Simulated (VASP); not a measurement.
A run of VASP 6.6.1:

The input POSCAR:

```
BiClO
1.0
    3.8855100000      0.0000000000      0.0000000000
    0.0000000000      3.8855100000      0.0000000000
    0.0000000000      0.0000000000      7.3489000000
Bi Cl O
2 2 2
Direct
    0.0000000000      0.5000000000      0.6709600000
    0.5000000000      0.0000000000      0.3290400000
    0.5000000000      0.0000000000      0.8528000000
    0.0000000000      0.5000000000      0.1472000000
    0.5000000000      0.5000000000      0.5000000000
    0.0000000000      0.0000000000      0.5000000000
```

INCAR.step1

```
SYSTEM = BiClO
ALGO = Normal ; EDIFF = 1E-7
ENCUT = 600 ; GGA = PE
ISIF = 2 ; ISMEAR = -1
LASPH = .TRUE. ; LCHARG = .TRUE.
LREAL = .FALSE. ; LWAVE = .FALSE.
NBANDS = 39 ; NELM = 100
PREC = Accurate ; SIGMA = 0.05
```

The input KPOINTS.step1:

```
k-points
0
G
  7 7 4
  0 0 0
```

Contents of INCAR.step2:

```
SYSTEM = BiClO
ALGO = Normal ; EDIFF = 1E-7
ENCUT = 600 ; GGA = PE
ICHARG = 11 ; ISIF = 2
ISMEAR = 0 ; LASPH = .TRUE.
LCHARG = .FALSE. ; LREAL = .FALSE.
LWAVE = .FALSE. ; NBANDS = 39
NELM = 100 ; PREC = Accurate
SIGMA = 0.05
```

Contents of KPOINTS.step2:

```
path GXMGZRAZ,XR,MA
10
line-mode
reciprocal
 0.0000000000  0.0000000000  0.0000000000  G
 0.0000000000  0.5000000000  0.0000000000  X

 0.0000000000  0.5000000000  0.0000000000  X
 0.5000000000  0.5000000000  0.0000000000  M

 0.5000000000  0.5000000000  0.0000000000  M
 0.0000000000  0.0000000000  0.0000000000  G

 0.0000000000  0.0000000000  0.0000000000  G
 0.0000000000  0.0000000000  0.5000000000  Z

 0.0000000000  0.0000000000  0.5000000000  Z
 0.0000000000  0.5000000000  0.5000000000  R

 0.0000000000  0.5000000000  0.5000000000  R
 0.5000000000  0.5000000000  0.5000000000  A

 0.5000000000  0.5000000000  0.5000000000  A
 0.0000000000  0.0000000000  0.5000000000  Z

 0.0000000000  0.5000000000  0.0000000000  X
 0.0000000000  0.5000000000  0.5000000000  R

 0.5000000000  0.5000000000  0.0000000000  M
 0.5000000000  0.5000000000  0.5000000000  A
```

Potentials or basis: VASP PAW PBE potentials, release 64 (Bi_d_GW, Cl_GW, O_GW).

The run is started by

```sh
$ cat potpaw_PBE.64/Bi_d_GW/POTCAR potpaw_PBE.64/Cl_GW/POTCAR potpaw_PBE.64/O_GW/POTCAR > POTCAR
$ cp INCAR.step1 INCAR
$ cp KPOINTS.step1 KPOINTS
$ mpirun -np 1 vasp_std > vasp.out
$ cp INCAR.step2 INCAR
$ cp KPOINTS.step2 KPOINTS
$ mpirun -np 1 vasp_std > vasp.out
```

Hardware: 1 thread of Intel(R) Xeon(R) 6975P-C (Granite Rapids) (shared host).

Task: How long does it take, and how much memory?

Result: Run time: 5 min on 1 thread of Intel(R) Xeon(R) 6975P-C (Granite Rapids) (shared host), peak memory 0.58 GiB. Counts: scf iterations 11, k points 90.
